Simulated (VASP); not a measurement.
# LiNi2P2 (I4/mmm) in VASP: a series of runs

The runs below take LiNi2P2 through single point, relaxation of cell and atoms, with r2SCAN.

Program: VASP 6.6.1. These are calculated values, not measurements. Logs are shortened: lines on timing, memory, paths and dates and some standing lists are left out, and cuts for length are marked.

**1. The cell of the first run**

It takes space group I4/mmm (No. 139, tetragonal). Conventional cell: a = 3.737 Å, b = 3.737 Å, c = 9.135 Å, α = 90.00°, β = 90.00°, γ = 90.00°. Li (site symmetry 4/mmm) has 10 P at 2.86 to 3.48 Å and 8 Ni at 2.95 Å and 4 Li at 3.74 Å within 3.8 Å. Within 3.0 Å of Ni (site symmetry -4m2) lie 4 P at 2.22 Å and 4 Ni at 2.64 Å and 4 Li at 2.95 Å. Within 2.9 Å of P (site symmetry 4mm) lie 1 P at 2.17 Å and 4 Ni at 2.22 Å and 4 Li at 2.86 Å.

**2. Single point, r2SCAN**

Contents of POSCAR:

```
LiNi2P2
1.0
   -1.8683178967      1.8683178967      4.5674111955
    1.8683178967     -1.8683178967      4.5674111955
    1.8683178967      1.8683178967     -4.5674111955
Li Ni P
1 2 2
Direct
    0.0000000000      0.0000000000      0.0000000000
    0.7500000000      0.2500000000      0.5000000000
    0.2500000000      0.7500000000      0.5000000000
    0.3813787433      0.3813787433      0.0000000000
    0.6186212567      0.6186212567      0.0000000000
```

Contents of INCAR.step1:

```
  PREC = Accurate
  ENCUT = 520
  ISMEAR = 0
  SIGMA = 0.1
  LREAL = False
  LASPH = True
  NELM = 60
  NBANDS = 24
  GGA = PE
  ALGO = Normal
  EDIFF = 1E-4
  LWAVE = True
  LCHARG = False
```

Contents of INCAR.step2:

```
  PREC = Accurate
  ENCUT = 520
  EDIFF = 1E-7
  ISMEAR = 0
  SIGMA = 0.1
  LREAL = False
  LASPH = True
  NELM = 60
  ALGO = Normal
  ISIF = 2
  LWAVE = False
  LCHARG = False
  METAGGA = R2SCAN
  LMIXTAU = True
  NBANDS = 24
  ISTART = 1
```

Contents of KPOINTS:

```
Automatic mesh
0
Gamma
  6 6 6
```

Potentials or basis: VASP PAW PBE potentials, release 64 (Li_sv, Ni, P).

Launch:

```
> cat potpaw_PBE.64/Li_sv/POTCAR potpaw_PBE.64/Ni/POTCAR potpaw_PBE.64/P/POTCAR > POTCAR
> cp INCAR.step1 INCAR
> mpirun -np 1 vasp_std > vasp.out
> cp INCAR.step2 INCAR
> mpirun -np 1 vasp_std > vasp.out
```

OUTCAR:

```text
PREC = Accurate
   ENCUT = 520
   EDIFF = 1E-7
   ISMEAR = 0
   LREAL = False
   LASPH = True
   NELM = 60
   ISIF = 2
   METAGGA = R2SCAN
   ISTART = 1

 ion  position               nearest neighbor table
   1  0.000  0.000  0.000-
   2  0.750  0.250  0.500-   4 2.22   5 2.22   4 2.22   5 2.22   3 2.64   3 2.64   3 2.64   3 2.64

   3  0.250  0.750  0.500-   4 2.22   5 2.22   4 2.22   5 2.22   2 2.64   2 2.64   2 2.64   2 2.64

   4  0.381  0.381  0.000-   5 2.17   3 2.22   2 2.22   3 2.22   2 2.22
   5  0.619  0.619  0.000-   4 2.17   2 2.22   3 2.22   2 2.22   3 2.22

  LATTYP: Found a body centered tetragonal cell.
 ALAT       =     3.7366357934
 C/A-ratio  =     2.4446649061

  Lattice vectors:

 A1 = (  -1.8683178967,   1.8683178967,   4.5674111955)
 A2 = (   1.8683178967,  -1.8683178967,   4.5674111955)
 A3 = (   1.8683178967,   1.8683178967,  -4.5674111955)

Analysis of symmetry for initial positions (statically):
=====================================================================
 Subroutine PRICEL returns:
 Original cell was already a primitive cell.

 Routine SETGRP: Setting up the symmetry group for a
 body centered tetragonal supercell.

 Subroutine GETGRP returns: Found 16 space group operations
 (whereof 16 operations were pure point group operations)
 out of a pool of 16 trial point group operations.

The static configuration has the point symmetry D_4h.

Analysis of symmetry for dynamics (positions and initial velocities):
=====================================================================
 Subroutine PRICEL returns:
 Original cell was already a primitive cell.

 Routine SETGRP: Setting up the symmetry group for a
 body centered tetragonal supercell.

 Subroutine GETGRP returns: Found 16 space group operations
 (whereof 16 operations were pure point group operations)
 out of a pool of 16 trial point group operations.

The dynamic configuration has the point symmetry D_4h.

 Subroutine INISYM returns: Found 16 space group operations
 (whereof 16 operations are pure point group operations),
 and found     1 'primitive' translations

----------------------------------------------------------------------------------------

                                     Primitive cell

  volume of cell :      63.7722

  direct lattice vectors                    reciprocal lattice vectors
    -1.868317897  1.868317897  4.567411196     0.000000000  0.267620409  0.109471203
     1.868317897 -1.868317897  4.567411196     0.267620409  0.000000000  0.109471203
     1.868317897  1.868317897 -4.567411196     0.267620409  0.267620409  0.000000000

  length of vectors
     5.276596304  5.276596304  5.276596304     0.289144649  0.289144649  0.378472412

  position of ions in fractional coordinates (direct lattice)
     0.000000000  0.000000000  0.000000000
     0.750000000  0.250000000  0.500000000
     0.250000000  0.750000000  0.500000000
     0.381378743  0.381378743  0.000000000
     0.618621257  0.618621257  0.000000000

  ion indices of the primitive-cell ions
   primitive index   ion index
                 1           1
                 2           2
                 3           3
                 4           4
                 5           5

----------------------------------------------------------------------------------------

 KPOINTS: Automatic mesh

Automatic generation of k-mesh.
 Grid dimensions read from file:
 generate k-points for:    6    6    6

 Generating k-lattice:

  Cartesian coordinates                     Fractional coordinates (reciprocal lattice)
     0.000000000  0.044603402  0.018245201     0.166666667  0.000000000  0.000000000
     0.044603402  0.000000000  0.018245201     0.000000000  0.166666667  0.000000000
     0.044603402  0.044603402  0.000000000     0.000000000  0.000000000  0.166666667

  Length of vectors
     0.048190775  0.048190775  0.063078735

  Shift w.r.t. Gamma in fractional coordinates (k-lattice)
     0.000000000  0.000000000  0.000000000

 Subroutine IBZKPT returns following result:
 ===========================================

 Found     30 irreducible k-points:

 Following reciprocal coordinates:
            Coordinates               Weight
  0.000000  0.000000  0.000000      1.000000
  0.166667  0.000000  0.000000      8.000000
  0.333333  0.000000  0.000000      8.000000
  0.500000  0.000000  0.000000      4.000000
  0.166667  0.166667  0.000000      8.000000
  0.333333  0.166667  0.000000     16.000000
[... 16 lines left out ...]
 -0.333333 -0.333333  0.166667      8.000000
 -0.166667 -0.333333  0.166667      8.000000
 [... further k-points ...]
   k-points           NKPTS =     30   k-points in BZ     NKDIM =     30   number of bands    NBANDS=     24
   number of dos      NEDOS =    301   number of ions     NIONS =      5
   total plane-waves  NPLWV =  64000
   dimension x,y,z NGX =    40 NGY =   40 NGZ =   40
   dimension x,y,z NGXF=    80 NGYF=   80 NGZF=   80
   ions per type =               1   2   2
   NGX,Y,Z   is equivalent  to a cutoff of  12.60, 12.60, 12.60 a.u.
   NGXF,Y,Z  is equivalent  to a cutoff of  25.21, 25.21, 25.21 a.u.
 SYSTEM =  unknown system
   PREC   = accura    normal or accurate (medium, high low for compatibility)
   ISTART =      1    job   : 0-new  1-cont  2-samecut
   ICHARG =      0    charge: 1-file 2-atom 10-const
   ISPIN  =      1    spin polarized calculation?
   LNONCOLLINEAR =      F non collinear calculations
   LSORBIT =      F    spin-orbit coupling
   LASPH  =      T    aspherical Exc in radial PAW
   ENCUT  =  520.0 eV  38.22 Ry    6.18 a.u.   9.81  9.81  9.81*2*pi/ulx,y,z
   NELM   =     60;   NELMIN=  2; NELMDL=  0     # of ELM steps
   EDIFF  = 0.1E-06   stopping-criterion for ELM
   LREAL  =      F    real-space projection
   EDIFFG = 0.1E-05   stopping-criterion for IOM
   NSW    =      0    number of steps for IOM
   IBRION =     -1    ionic relax: 0-MD 1-quasi-New 2-CG
   NFREE  =      0    steps in history (QN), initial steepest desc. (CG)
   ISIF   =      2    stress and relaxation
   ISYM   =      2    0-nonsym 1-usesym 2-fastsym
   POTIM  = 0.5000    time-step for ionic-motion
   TEBEG  =    0.0;   TEEND  =   0.0 temperature during run
   PSTRESS=    0.0 pullay stress
   NELECT =      33.0000    total number of electrons
   NUPDOWN=      -1.0000    fix difference up-down
   EMIN   =  10.00;   EMAX   =-10.00  energy-range for DOS
   EFERMI =   0.00;   METHOD = LEGACY
   ISMEAR =     0;   SIGMA  =   0.10  broadening in eV -4-tet -1-fermi 0-gaus
   EFERMI_NEDOS =   21; number of points for ismear=-14 and -15
   IALGO  =     38    algorithm
   IMIX   =      4    mixing-type and parameters
     AMIX     =   0.40;   BMIX     =  1.00
     AMIX_MAG =   1.60;   BMIX_MAG =  1.00
  volume/ion in A,a.u.               =      12.75        86.07
  Fermi-wavevector in a.u.,A,eV,Ry     =   1.314323  2.483711 23.503332  1.727446
  Thomas-Fermi vector in A             =   2.444584
   LORBIT       =      0    0 simple, 1 ext, 2 COOP (PROOUT), +10 PAW based schemes
   METAGGA = R2SCAN    functional components
   LHFCALC =     F    Hartree Fock is set to
   AEXX    =    0.0000 exact exchange contribution
   IVDW    =     0    specifies the selected vdW correction
   LEPSILON=     F    determine dielectric tensor
   LRPA    =     F    only Hartree local field effects (RPA)
 non-spin polarized calculation
 Gauss-broadening in eV      SIGMA  =   0.10
  energy-cutoff  :      520.00
  volume of cell :       63.77
 maximum number of plane-waves:      1732
   NGX = 19   NGY = 19   NGZ = 19

 number of electron      33.0000006 magnetization

 Free energy of the ion-electron system (eV)
  ---------------------------------------------------
  ext. energy  EPLUGINS =         0.00000000
  ---------------------------------------------------
  free energy    TOTEN  =       -47.55439673 eV

  energy without entropy =      -47.53942686  energy(sigma->0) =      -47.54691180

 E-fermi :   8.0306     XC(G=0): -11.9215

 val. band max:        8.0132171055   @ k =  -0.3333   0.1667  -0.0000
 cond. band min:       8.0358978255   @ k =   0.1667   0.0000   0.0000
 fundamental gap:      0.0226807200
 Fermi energy:         8.0305901532

 k-point     1 :       0.0000    0.0000    0.0000
  band No.  band energies     occupation
      1     -40.1786      2.00000
      2      -6.7677      2.00000
      3      -2.2139      2.00000
      4       0.2584      2.00000
      5       2.9577      2.00000
      6       2.9577      2.00000
[... 16 lines left out ...]
     23      16.5408      0.00000
     24      16.5408      0.00000

 k-point     2 :       0.1667    0.0000    0.0000
  band No.  band energies     occupation
      1     -40.1785      2.00000
      2      -6.5566      2.00000
      3      -2.4037      2.00000
      4       0.5419      2.00000
      5       2.6654      2.00000
      6       3.0420      2.00000
[... 16 lines left out ...]
     23      15.1490      0.00000
     24      15.5626      0.00000

 k-point     3 :       0.3333    0.0000    0.0000
  band No.  band energies     occupation
      1     -40.1782      2.00000
      2      -6.0455      2.00000
      3      -2.7846      2.00000
      4       0.9712      2.00000
      5       1.9504      2.00000
      6       3.2373      2.00000
[... 16 lines left out ...]
     23      15.5772      0.00000
     24      16.0118      0.00000
[... 514 lines left out ...]
 k-point    23 :      -0.3333   -0.3333    0.1667
  band No.  band energies     occupation
      1     -40.1784      2.00000
      2      -5.8931      2.00000
      3      -3.7231      2.00000
      4       1.5669      2.00000
      5       2.6963      2.00000
      6       2.8171      2.00000
[... 16 lines left out ...]
     23      14.2229      0.00000
     24      14.9194      0.00000

 k-point    24 :      -0.1667   -0.3333    0.1667
  band No.  band energies     occupation
      1     -40.1785      2.00000
      2      -6.2595      2.00000
      3      -3.3665      2.00000
      4       1.2323      2.00000
      5       2.7173      2.00000
      6       3.1932      2.00000
[... 16 lines left out ...]
     23      15.0426      0.00000
     24      15.1558      0.00000

 [... further k-points ...]
[... 5 lines left out ...]
  --------------------------------------------------------------------------------------
  -------------------------------------------------------------------------------------
  Total       -0.1346347     -0.1346347     -0.3060540      0.0000000      0.0000000      0.0000000
  in kB       -3.3824842     -3.3824842     -7.6891252      0.0000000      0.0000000      0.0000000
  external PRESSURE =      -4.8180312 kB  Pullay stress =       0.0000000 kB

 VOLUME and BASIS-vectors are now :
 -----------------------------------------------------------------------------
  energy-cutoff  :      520.00
  volume of cell :       63.77
      direct lattice vectors                 reciprocal lattice vectors
    -1.868317897  1.868317897  4.567411196     0.000000000  0.267620409  0.109471203
     1.868317897 -1.868317897  4.567411196     0.267620409  0.000000000  0.109471203
     1.868317897  1.868317897 -4.567411196     0.267620409  0.267620409  0.000000000

 POSITION                                       TOTAL-FORCE (eV/Angst)
 -----------------------------------------------------------------------------------
      0.00000      0.00000      0.00000         0.000000      0.000000     -0.000000
     -0.00000      1.86832      2.28371         0.000000      0.000000     -0.000000
      1.86832     -0.00000      2.28371         0.000000      0.000000     -0.000000
      0.00000      0.00000      3.48383        -0.000000     -0.000000      0.060442
      0.00000      0.00000      5.65100         0.000000      0.000000     -0.060442
 -----------------------------------------------------------------------------------
    total drift:                                0.000000     -0.000000     -0.000000

  FREE ENERGIE OF THE ION-ELECTRON SYSTEM (eV)
  ---------------------------------------------------
  free  energy   TOTEN  =       -47.5543967323 eV

  energy  without entropy=      -47.5394268599  energy(sigma->0) =      -47.54691180
```

It took 6.1 min on 1 thread of AMD EPYC 7R13 (Zen 3), shared host; peak memory 0.24 GiB.

Results:

```yaml
Free_energy: -47.5544 eV
Largest_force: 0.060 eV/Å
Band_gap_on_the_k_mesh: zero (an odd number of electrons rules out a gap without spin polarisation)
```

Forces in eV/Å, atoms in the order of the input:
```
Li   0.000  0.000  0.000
Ni   0.000  0.000  0.000
Ni   0.000  0.000  0.000
P    0.000  0.000  0.060
P    0.000  0.000 -0.060
```

Caveat: the cutoff is under 1.25 times the usual one of these potentials, so pressure, stress and relaxed cells hold a basis-set (Pulay) error; the PAW data sets were made with another functional, which shifts forces and pressure a little. Spin polarisation is off, so any magnetic state and its effect on volume and gap are missing.

**3. Relaxation of cell and atoms, r2SCAN**

This run uses another cell than the first one, of 13.04 Å³/atom.

Contents of POSCAR:

```
LiNi2P2
1.0
   -1.8820000000      1.8820000000      4.6010000000
    1.8820000000     -1.8820000000      4.6010000000
    1.8820000000      1.8820000000     -4.6010000000
Li Ni P
1 2 2
Direct
    0.0000000000      0.0000000000      0.0000000000
    0.7500000000      0.2500000000      0.5000000000
    0.2500000000      0.7500000000      0.5000000000
    0.3828000000      0.3828000000      0.0000000000
    0.6172000000      0.6172000000      0.0000000000
```

Contents of INCAR.step1:

```
SYSTEM = LiNi2P2
PREC = Accurate
ENCUT = 600
ISMEAR = 0
SIGMA = 0.1
LREAL = .FALSE.
LASPH = .TRUE.
NELM = 80
GGA = PE
ALGO = Normal
EDIFF = 1E-4
LWAVE = .TRUE.
LCHARG = .FALSE.
```

Contents of INCAR.step2:

```
SYSTEM = LiNi2P2
PREC = Accurate
ENCUT = 600
EDIFF = 1E-6
ISMEAR = 0
SIGMA = 0.1
LREAL = .FALSE.
LASPH = .TRUE.
NELM = 80
ALGO = Normal
ISIF = 3
LWAVE = .FALSE.
LCHARG = .FALSE.
METAGGA = R2SCAN
LMIXTAU = .TRUE.
IBRION = 2
NSW = 90
EDIFFG = -0.04
ISTART = 1
```

Contents of KPOINTS:

```
Automatic mesh
0
G
  6 6 6
  0 0 0
```

Potentials or basis: VASP PAW PBE potentials, release 64 (Li_sv, Ni, P).

Launch:

```
> cat potpaw_PBE.64/Li_sv/POTCAR potpaw_PBE.64/Ni/POTCAR potpaw_PBE.64/P/POTCAR > POTCAR
> cp INCAR.step1 INCAR
> mpirun -np 1 vasp_std > vasp.out
> cp INCAR.step2 INCAR
> mpirun -np 1 vasp_std > vasp.out
```

Wall time 15 min (1 thread of AMD EPYC 7R13 (Zen 3), shared host); peak memory 0.28 GiB.

It converged, with:

```
Free energy                           : -47.5575 eV
Relaxed volume                        : 12.70 Å³/atom
Relaxed cell                          : a = 5.270 Å, b = 5.270 Å, c = 5.270 Å, α = 138.54°, β = 138.54°, γ = 60.08°
Space group after relaxing (to 0.1 Å) : I4/mmm (No. 139)
Energy gained by relaxing             : 4.6 meV/atom
Ionic steps                           : 3
Pressure after relaxing               : -0.1 GPa
Largest force after relaxing          : 0.015 eV/Å
Band gap on the k mesh                : zero (an odd number of electrons rules out a gap without spin polarisation)
```

Forces in eV/Å, atoms in the order of the input:
```
Li   0.000  0.000  0.000
Ni   0.000  0.000  0.000
Ni   0.000  0.000  0.000
P    0.000  0.000  0.015
P    0.000  0.000 -0.015
```

Stress tensor (GPa, compression positive):
```
 0.03  0.00  0.00
 0.00  0.03  0.00
 0.00  0.00 -0.22
```

The path:
| step | energy change (eV) | largest force (eV/Å) | pressure (GPa) | volume (Å³) |
| --- | --- | --- | --- | --- |
| 1 | 0.0000 | 0.3439 | -3.63 | 65.19 |
| 2 | -0.0124 | 0.2836 | 2.65 | 62.44 |
| 3 | -0.0230 | 0.0153 | -0.06 | 63.52 |

Final structure:
```
CELL_PARAMETERS angstrom
-1.86564 1.86564 4.56233
1.86564 -1.86564 4.56233
1.86564 1.86564 -4.56233
ATOMIC_POSITIONS crystal
Li 0.00000 0.00000 0.00000
Ni 0.75000 0.25000 0.50000
Ni 0.25000 0.75000 0.50000
P 0.38172 0.38172 0.00000
P 0.61828 0.61828 0.00000
```

Levels at points of the mesh, in eV from the Fermi level:
| k point | band 12 | band 13 | band 14 | band 15 | band 16 | band 17 | band 18 | band 19 | band 20 |
| --- | --- | --- | --- | --- | --- | --- | --- | --- | --- |
| (0.00, 0.00, 0.00) | -2.10 | -1.69 | -0.95 | -0.88 | -0.88 | 0.47 | 0.47 | 3.63 | 4.12 |
| (0.50, 0.00, 0.00) | -2.60 | -2.53 | -2.34 | -1.32 | 0.09 | 0.41 | 1.85 | 2.98 | 3.48 |
| (0.50, 0.50, 0.00) | -2.67 | -2.33 | -1.95 | -1.93 | -0.82 | -0.66 | -0.40 | 2.14 | 4.06 |
| (0.50, 0.50, 0.50) | -1.68 | -1.51 | -1.51 | -0.95 | -0.60 | 3.16 | 3.24 | 3.37 | 3.39 |

Caveat: the cutoff is under 1.25 times the usual one of these potentials, so pressure, stress and relaxed cells hold a basis-set (Pulay) error; the PAW data sets were made with another functional, which shifts forces and pressure a little. Spin polarisation is off, so any magnetic state and its effect on volume and gap are missing.

The gap in the log of VASP goes by the Fermi energy; the results here count the filled bands.